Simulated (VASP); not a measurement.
# Ga15As16P (a cell with a defect) in VASP: single point with PBE

Aim: the single point of Ga15As16P (a cell with a defect) with PBE.

Program: VASP 6.6.1. These are calculated values, not measurements. Logs are shortened: lines on timing, memory, paths and dates and some standing lists are left out, and cuts for length are marked.

### Step 1. The cell of the first run

The cell holds a defect, 32 atoms: a = 9.812 Å, b = 9.812 Å, c = 9.812 Å, α = 109.47°, β = 109.47°, γ = 109.47°.

### Step 2. Single point, PBE, collinear spin

Input file INCAR:

```
PREC = Accurate
ENCUT = 400
EDIFF = 1E-6
ISMEAR = 0
SIGMA = 0.01
LREAL = Auto
LASPH = T
NELM = 200
ALGO = Normal
ISIF = 2
LWAVE = F
LCHARG = F
ISPIN = 2
MAGMOM = 0.01 0.01 0.01 0.01 0.01 0.01 0.01 0.01 0.01 0.01 0.01 0.01 0.01 0.01 0.01 0.11 0 0.07 0 0 0.07 0.07 0 0 0 0 0.07 0 0 0 0 0
LORBIT = 11
NUPDOWN = 1.0
GGA = PE
NBANDS = 166
NELECT = 279.0
GGA_COMPAT = F
```

Input file KPOINTS:

```
Automatic mesh
0
Gamma
  1 1 1
  0.25 0.25 0.25
```

Input file POSCAR:

```
Ga15As16P
1.0
   -5.6649742000      5.6649742000     -5.6649742000
    5.6649742000      5.6649742000      5.6649742000
    5.6649742000     -5.6649742000     -5.6649742000
Ga P As
15 1 16
Direct
   -0.0021109637     -0.0023978994     -0.0006899364
    0.0031089017      0.2506271863      0.7532619838
    0.0029238936      0.5033512057      0.4999529585
   -0.0020020429      0.7496656725      0.2472763928
    0.2510568713      0.0027416506      0.7531083857
    0.2510260486      0.5035022677      0.2521088208
    0.2510231692      0.7507991325      0.0001527770
    0.5038328462      0.0025509981      0.5000695321
    0.5040089013      0.2507228688      0.2524394843
    0.4988726928      0.4985376697      0.0008720816
    0.4987672676      0.7514595670      0.7480242946
    0.7502762532     -0.0022436763      0.2473103652
    0.7509810256      0.2507093182      0.0002131284
    0.7519669755      0.4985971207      0.7482044023
    0.7511129488      0.7507494686      0.5002646287
    0.2510371334      0.2506225107      0.5001690221
    0.0011595451      0.0007395075      0.7509125722
    0.0031556404      0.2506287369      0.5002785789
    0.0010779906      0.5011884165      0.2501713566
    0.0003785122      0.7501169365     -0.0002893301
    0.2509225488      0.0025544157      0.5000789017
    0.2509185012      0.2505477769      0.2521500529
    0.2509956701      0.5006841232      0.0006290551
    0.2507813251      0.7510887277      0.7499353322
    0.5017100301      0.0007230558      0.2502417440
    0.5009041937      0.2506913640      0.0008404730
    0.4990690200      0.4986864076      0.7480831771
    0.5009409944      0.7511104535      0.5001546875
    0.7502574322      0.0000103819     -0.0004393849
    0.7514689861      0.2505095541      0.7500341387
    0.7516681447      0.5006843655      0.5002903563
    0.7503538041      0.7500220146      0.2495118990
```

Potentials or basis: VASP PAW PBE potentials, release 64 (Ga_d, P, As).

On the command line:

```
$ cat potpaw_PBE.64/Ga_d/POTCAR potpaw_PBE.64/P/POTCAR potpaw_PBE.64/As/POTCAR > POTCAR
$ mpirun -np 1 vasp_std > vasp.out
```

OUTCAR:

```text
PREC = Accurate
   ENCUT = 400
   EDIFF = 1E-6
   ISMEAR = 0
   LREAL = Auto
   LASPH = T
   NELM = 200
   ISIF = 2
   ISPIN = 2
   LORBIT = 11
   NUPDOWN = 1.0
   GGA = PE
   NELECT = 279.0

 ion  position               nearest neighbor table
   1  0.998  0.998  0.999-  20 2.44  29 2.44  17 2.46  22 2.48
   2  0.003  0.251  0.753-  23 2.44  17 2.44  30 2.46  18 2.48
   3  0.003  0.503  0.500-  19 2.44  24 2.44  31 2.46  18 2.48
   4  0.998  0.750  0.247-  32 2.44  20 2.44  19 2.46  21 2.48
   5  0.251  0.003  0.753-  17 2.44  26 2.44  24 2.46  21 2.48
   6  0.251  0.504  0.252-  28 2.44  19 2.44  23 2.46  22 2.48
[... 24 lines left out ...]
  31  0.752  0.501  0.500-   9 2.44  14 2.44  15 2.46   3 2.46
  32  0.750  0.750  0.250-  12 2.44   4 2.44  15 2.46  10 2.46

  LATTYP: Found a body centered cubic cell.
 ALAT       =    11.3299484000

  Lattice vectors:

 A1 = (  -5.6649742000,   5.6649742000,  -5.6649742000)
 A2 = (   5.6649742000,   5.6649742000,   5.6649742000)
 A3 = (   5.6649742000,  -5.6649742000,  -5.6649742000)

Analysis of symmetry for initial positions (statically):
=====================================================================
 Subroutine PRICEL returns:
 Original cell was already a primitive cell.

 Routine SETGRP: Setting up the symmetry group for a
 body centered cubic supercell.

 Subroutine GETGRP returns: Found  1 space group operations
 (whereof  1 operations were pure point group operations)
 out of a pool of 48 trial point group operations.

The static configuration has the point symmetry C_1 .

Analysis of symmetry for dynamics (positions and initial velocities):
=====================================================================
 Subroutine PRICEL returns:
 Original cell was already a primitive cell.

 Routine SETGRP: Setting up the symmetry group for a
 body centered cubic supercell.

 Subroutine GETGRP returns: Found  1 space group operations
 (whereof  1 operations were pure point group operations)
 out of a pool of 48 trial point group operations.

The dynamic configuration has the point symmetry C_1 .

Analysis of structural, dynamic, and magnetic symmetry:
=====================================================================
 Subroutine PRICEL returns:
 Original cell was already a primitive cell.

 Routine SETGRP: Setting up the symmetry group for a
 body centered cubic supercell.

 Subroutine GETGRP returns: Found  1 space group operations
 (whereof  1 operations were pure point group operations)
 out of a pool of 48 trial point group operations.

The overall configuration has the point symmetry C_1 .

 Subroutine INISYM returns: Found  1 space group operations
 (whereof  1 operations are pure point group operations),
 and found     1 'primitive' translations

----------------------------------------------------------------------------------------

                                     Primitive cell

  volume of cell :     727.1999

  direct lattice vectors                    reciprocal lattice vectors
    -5.664974200  5.664974200 -5.664974200     0.000000000  0.088261655 -0.088261655
     5.664974200  5.664974200  5.664974200     0.088261655  0.088261655  0.000000000
     5.664974200 -5.664974200 -5.664974200     0.088261655  0.000000000 -0.088261655

  length of vectors
     9.812023138  9.812023138  9.812023138     0.124820830  0.124820830  0.124820830

  position of ions in fractional coordinates (direct lattice)
     0.997889036  0.997602101  0.999310064
     0.003108902  0.250627186  0.753261984
     0.002923894  0.503351206  0.499952959
     0.997997957  0.749665673  0.247276393
     0.251056871  0.002741651  0.753108386
     0.251026049  0.503502268  0.252108821
[... 24 lines left out ...]
     0.751668145  0.500684365  0.500290356
     0.750353804  0.750022015  0.249511899

  ion indices of the primitive-cell ions
   primitive index   ion index
                 1           1
                 2           2
                 3           3
                 4           4
                 5           5
                 6           6
[... 24 lines left out ...]
                31          31
                32          32

----------------------------------------------------------------------------------------

 KPOINTS: Automatic mesh

Automatic generation of k-mesh.
 Grid dimensions read from file:
 generate k-points for:    1    1    1

 Generating k-lattice:

  Cartesian coordinates                     Fractional coordinates (reciprocal lattice)
     0.000000000  0.088261655 -0.088261655     1.000000000  0.000000000  0.000000000
     0.088261655  0.088261655  0.000000000     0.000000000  1.000000000  0.000000000
     0.088261655  0.000000000 -0.088261655     0.000000000  0.000000000  1.000000000

  Length of vectors
     0.124820830  0.124820830  0.124820830

  Shift w.r.t. Gamma in fractional coordinates (k-lattice)
     0.250000000  0.250000000  0.250000000

 Subroutine IBZKPT returns following result:
 ===========================================

 Found      1 irreducible k-points:

 Following reciprocal coordinates:
            Coordinates               Weight
  0.250000  0.250000  0.250000      2.000000
   k-points           NKPTS =      1   k-points in BZ     NKDIM =      1   number of bands    NBANDS=    166
   number of dos      NEDOS =    301   number of ions     NIONS =     32
   total plane-waves  NPLWV = 262144
   dimension x,y,z NGX =    64 NGY =   64 NGZ =   64
   dimension x,y,z NGXF=   128 NGYF=  128 NGZF=  128
   ions per type =              15   1  16
   NGX,Y,Z   is equivalent  to a cutoff of  10.84, 10.84, 10.84 a.u.
   NGXF,Y,Z  is equivalent  to a cutoff of  21.69, 21.69, 21.69 a.u.
 SYSTEM =  unknown system
   PREC   = accura    normal or accurate (medium, high low for compatibility)
   ISTART =      0    job   : 0-new  1-cont  2-samecut
   ICHARG =      2    charge: 1-file 2-atom 10-const
   ISPIN  =      2    spin polarized calculation?
   LNONCOLLINEAR =      F non collinear calculations
   LSORBIT =      F    spin-orbit coupling
   LASPH  =      T    aspherical Exc in radial PAW
   ENCUT  =  400.0 eV  29.40 Ry    5.42 a.u.  16.00 16.00 16.00*2*pi/ulx,y,z
   NELM   =    200;   NELMIN=  2; NELMDL= -5     # of ELM steps
   EDIFF  = 0.1E-05   stopping-criterion for ELM
   LREAL  =      T    real-space projection
   EDIFFG = 0.1E-04   stopping-criterion for IOM
   NSW    =      0    number of steps for IOM
   IBRION =     -1    ionic relax: 0-MD 1-quasi-New 2-CG
   NFREE  =      0    steps in history (QN), initial steepest desc. (CG)
   ISIF   =      2    stress and relaxation
   ISYM   =      2    0-nonsym 1-usesym 2-fastsym
   POTIM  = 0.5000    time-step for ionic-motion
   TEBEG  =    0.0;   TEEND  =   0.0 temperature during run
   PSTRESS=    0.0 pullay stress
   NELECT =     279.0000    total number of electrons
   NUPDOWN=       1.0000    fix difference up-down
   EMIN   =  10.00;   EMAX   =-10.00  energy-range for DOS
   EFERMI =   0.00;   METHOD = LEGACY
   ISMEAR =     0;   SIGMA  =   0.01  broadening in eV -4-tet -1-fermi 0-gaus
   EFERMI_NEDOS =   21; number of points for ismear=-14 and -15
   IALGO  =     38    algorithm
   IMIX   =      4    mixing-type and parameters
     AMIX     =   0.40;   BMIX     =  1.00
     AMIX_MAG =   1.60;   BMIX_MAG =  1.00
  volume/ion in A,a.u.               =      22.72       153.36
  Fermi-wavevector in a.u.,A,eV,Ry     =   1.189574  2.247970 19.253433  1.415087
  Thomas-Fermi vector in A             =   2.325679
   LORBIT       =     11    0 simple, 1 ext, 2 COOP (PROOUT), +10 PAW based schemes
   GGA     = PE    functional components
   LHFCALC =     F    Hartree Fock is set to
   AEXX    =    0.0000 exact exchange contribution
   IVDW    =     0    specifies the selected vdW correction
   LEPSILON=     F    determine dielectric tensor
   LRPA    =     F    only Hartree local field effects (RPA)
 spin polarized calculation
 Gauss-broadening in eV      SIGMA  =   0.01
  energy-cutoff  :      400.00
  volume of cell :      727.20
 maximum number of plane-waves:     13172
 NGX is ok and might be reduce to    64
   NGX = 31   NGY = 31   NGZ = 31

 number of electron     279.0000033 magnetization       0.9999666

 Free energy of the ion-electron system (eV)
  ---------------------------------------------------
  ext. energy  EPLUGINS =         0.00000000
  ---------------------------------------------------
  free energy    TOTEN  =      -134.43836444 eV

  energy without entropy =     -134.43836444  energy(sigma->0) =     -134.43836444

 E-fermi :   3.3867     XC(G=0):  -9.4920

 val. band max:        4.2284964002   @ k =   0.2500   0.2500   0.2500
 cond. band min:       4.3863622801   @ k =   0.2500   0.2500   0.2500
 fundamental gap:      0.1578658799
 Fermi energy:         4.3209625926

 spin component 1

 k-point     1 :       0.2500    0.2500    0.2500
  band No.  band energies     occupation
      1     -10.9590      1.00000
      2     -10.9424      1.00000
      3     -10.9422      1.00000
      4     -10.9421      1.00000
      5     -10.9405      1.00000
      6     -10.9404      1.00000
[... 143 lines left out ...]
    150       6.1404      0.00000
    151       6.1408      0.00000
 Fermi energy:         3.3866900155

 spin component 2

 k-point     1 :       0.2500    0.2500    0.2500
  band No.  band energies     occupation
      1     -10.9543      1.00000
      2     -10.9398      1.00000
      3     -10.9397      1.00000
      4     -10.9396      1.00000
      5     -10.9381      1.00000
      6     -10.9380      1.00000
[... 143 lines left out ...]
    150       6.1622      0.00000
    151       6.1625      0.00000
 [bands above 151 left out]

------------------------ aborting loop because EDIFF is reached ----------------------------------------

  FORCE on cell =-STRESS in cart. coord.  units (eV):
  Direction    XX          YY          ZZ          XY          YZ          ZX
  --------------------------------------------------------------------------------------
  -------------------------------------------------------------------------------------
  Total        5.9930621      5.9777405      5.9978784      0.0142607     -0.0022479     -0.0207642
  in kB       13.2040013     13.1702446     13.2146127      0.0314194     -0.0049525     -0.0457479
  external PRESSURE =      13.1962862 kB  Pullay stress =       0.0000000 kB

 VOLUME and BASIS-vectors are now :
 -----------------------------------------------------------------------------
  energy-cutoff  :      400.00
  volume of cell :      727.20
      direct lattice vectors                 reciprocal lattice vectors
    -5.664974200  5.664974200 -5.664974200     0.000000000  0.088261655 -0.088261655
     5.664974200  5.664974200  5.664974200     0.088261655  0.088261655  0.000000000
     5.664974200 -5.664974200 -5.664974200     0.088261655  0.000000000 -0.088261655

 POSITION                                       TOTAL-FORCE (eV/Angst)
 -----------------------------------------------------------------------------------
      5.65944      5.64334     -5.66269         0.004197     -0.000878      0.001814
      5.66939     -2.82980     -2.86503        -0.002094     -0.000146      0.008075
      5.66713      0.03581      0.00269         0.003549     -0.002884     -0.005439
     -0.00598      8.49965     -2.80761         0.003000     -0.000921      0.004376
      2.85964     -2.82858     -5.67304        -0.000286     -0.001605      0.001373
      2.85846      2.84619      0.00208         0.001494     -0.004531     -0.001849
[... 24 lines left out ...]
      1.41232      4.26041     -4.25595         0.002630      0.000200      0.004810
      1.41160      7.08611     -1.41536        -0.009310      0.008761      0.000616
 -----------------------------------------------------------------------------------
    total drift:                               -0.022503      0.107905     -0.018618

  FREE ENERGIE OF THE ION-ELECTRON SYSTEM (eV)
  ---------------------------------------------------
  free  energy   TOTEN  =      -134.4383644360 eV

  energy  without entropy=     -134.4383644360  energy(sigma->0) =     -134.43836444

 total charge

# of ion       s       p       d       tot
------------------------------------------
    1        0.868   0.795   9.994  11.657
    2        0.868   0.795   9.994  11.657
    3        0.868   0.795   9.994  11.658
    4        0.868   0.795   9.994  11.658
    5        0.868   0.795   9.994  11.657
    6        0.868   0.795   9.994  11.657
[... 24 lines left out ...]
   31        1.198   1.610   0.030   2.838
   32        1.198   1.610   0.030   2.838
--------------------------------------------------
tot         33.378  38.672 150.405 222.456

 magnetization (x)

# of ion       s       p       d       tot
------------------------------------------
    1        0.004   0.002   0.001   0.007
    2        0.004   0.002   0.001   0.007
    3        0.004   0.002   0.001   0.007
    4        0.004   0.002   0.001   0.007
    5        0.004   0.002   0.001   0.007
    6        0.004   0.002   0.001   0.007
[... 24 lines left out ...]
   31        0.002   0.002   0.001   0.004
   32        0.002   0.002   0.001   0.004
--------------------------------------------------
tot          0.232   0.276   0.024   0.533
```

It took 5.2 min on 1 thread of Intel Xeon Platinum 8488C (Sapphire Rapids), shared host; peak memory 0.78 GiB.

What came out:

```
Free energy                                           : -134.4384 eV
Largest force                                         : 0.017 eV/Å
Net moment                                            : 1.00 μB per cell
Site moments                                          : Ga +0.01; P +0.10; As +0.00, +0.06, +0.01 (each value once) μB
Valence electrons inside the program's atomic spheres : Ga 11.66, 11.65 (each value once); P 2.40; As 2.84, 2.79 (each value once)
```

Forces on the atoms (eV/Å):
```
Ga   0.004 -0.001  0.002
Ga  -0.002  0.000  0.008
Ga   0.004 -0.003 -0.005
Ga   0.003 -0.001  0.004
Ga   0.000 -0.002  0.001
Ga   0.001 -0.005 -0.002
Ga   0.000 -0.005  0.001
Ga   0.002 -0.002  0.002
Ga   0.001 -0.004  0.004
Ga   0.001 -0.005  0.000
Ga   0.001 -0.005 -0.001
Ga   0.001 -0.003  0.001
Ga  -0.002 -0.005  0.005
Ga  -0.003 -0.005  0.002
Ga  -0.001 -0.004  0.002
P    0.000 -0.002  0.001
As   0.001  0.001 -0.004
As   0.003 -0.004  0.002
As   0.000  0.002 -0.003
As  -0.013  0.011 -0.003
As   0.003  0.003 -0.004
As   0.002 -0.003 -0.005
As   0.004  0.006 -0.011
As  -0.001  0.004 -0.001
As   0.004  0.001  0.001
As   0.001  0.007 -0.007
As  -0.003 -0.006  0.002
As   0.001  0.004  0.002
As  -0.012  0.012  0.000
As   0.006  0.005  0.002
As   0.003  0.000  0.005
As  -0.009  0.009  0.001
```

Caveat: the k points lie up to 0.78 Å⁻¹ apart; the cell carries a net charge on a neutralising background, which shifts energy and pressure; the cell is charged against a uniform background, so pressure and absolute levels hang on convention; the total moment is fixed, so each spin has its own Fermi level and the state may be an excited one.
